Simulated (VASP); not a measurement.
A run of VASP 6.6.1 is set up as follows.

POSCAR

```
BiO
1.0
    1.9998985427      1.1546419620      3.1223286876
   -1.9998985427      1.1546419620      3.1223286876
    0.0000000000     -2.3092839240      3.1223286876
Bi O
1 1
Direct
    0.0072720000      0.0072720000      0.0072720000
    0.2677280000      0.2677280000      0.2677280000
```

File INCAR.step1:

```
PREC = Accurate
ENCUT = 600
EDIFF = 1E-8
ISMEAR = -1
SIGMA = 0.05
LREAL = False
LASPH = True
NELM = 60
ALGO = Fast
ISIF = 3
LWAVE = False
LCHARG = False
GGA = PE
IBRION = 2
NSW = 40
EDIFFG = -0.002
KPAR = 2
```

INCAR.step2

```
PREC = Accurate
ENCUT = 600
EDIFF = 1E-8
ISMEAR = -1
SIGMA = 0.05
LREAL = False
LASPH = True
NELM = 60
ALGO = Fast
ISIF = 2
LWAVE = False
LCHARG = False
GGA = PE
IBRION = 6
NFREE = 2
POTIM = 0.015
NSW = 1
KPAR = 2
```

KPOINTS

```
regular mesh
0
Gamma
  8 8 8
```

Potentials or basis: VASP PAW PBE potentials, release 64 (Bi_d, O).

Command:

```bash
$ cat potpaw_PBE.64/Bi_d/POTCAR potpaw_PBE.64/O/POTCAR > POTCAR
$ cp INCAR.step1 INCAR
$ mpirun -np 2 vasp_std > vasp.out
$ cp CONTCAR POSCAR
$ cp INCAR.step2 INCAR
$ mpirun -np 2 vasp_std > vasp.out
```

Question: Estimate the highest phonon frequency at Γ, LO-TO splitting left out.

Answer: 159 cm⁻¹.

Question: Estimate the relaxed volume.

Answer: 21.76 Å³/atom.

Phonon frequencies in cm⁻¹ (negative: imaginary):
```tsv
q point	frequencies
(0.000, 0.000, 0.000)	0 0 0 147 147 159
```

The PBE phonon run behind this needed 11 min of wall time on 2 MPI ranks of AMD EPYC 7R13 (Zen 3). The host was shared with other jobs, which can slow a run.
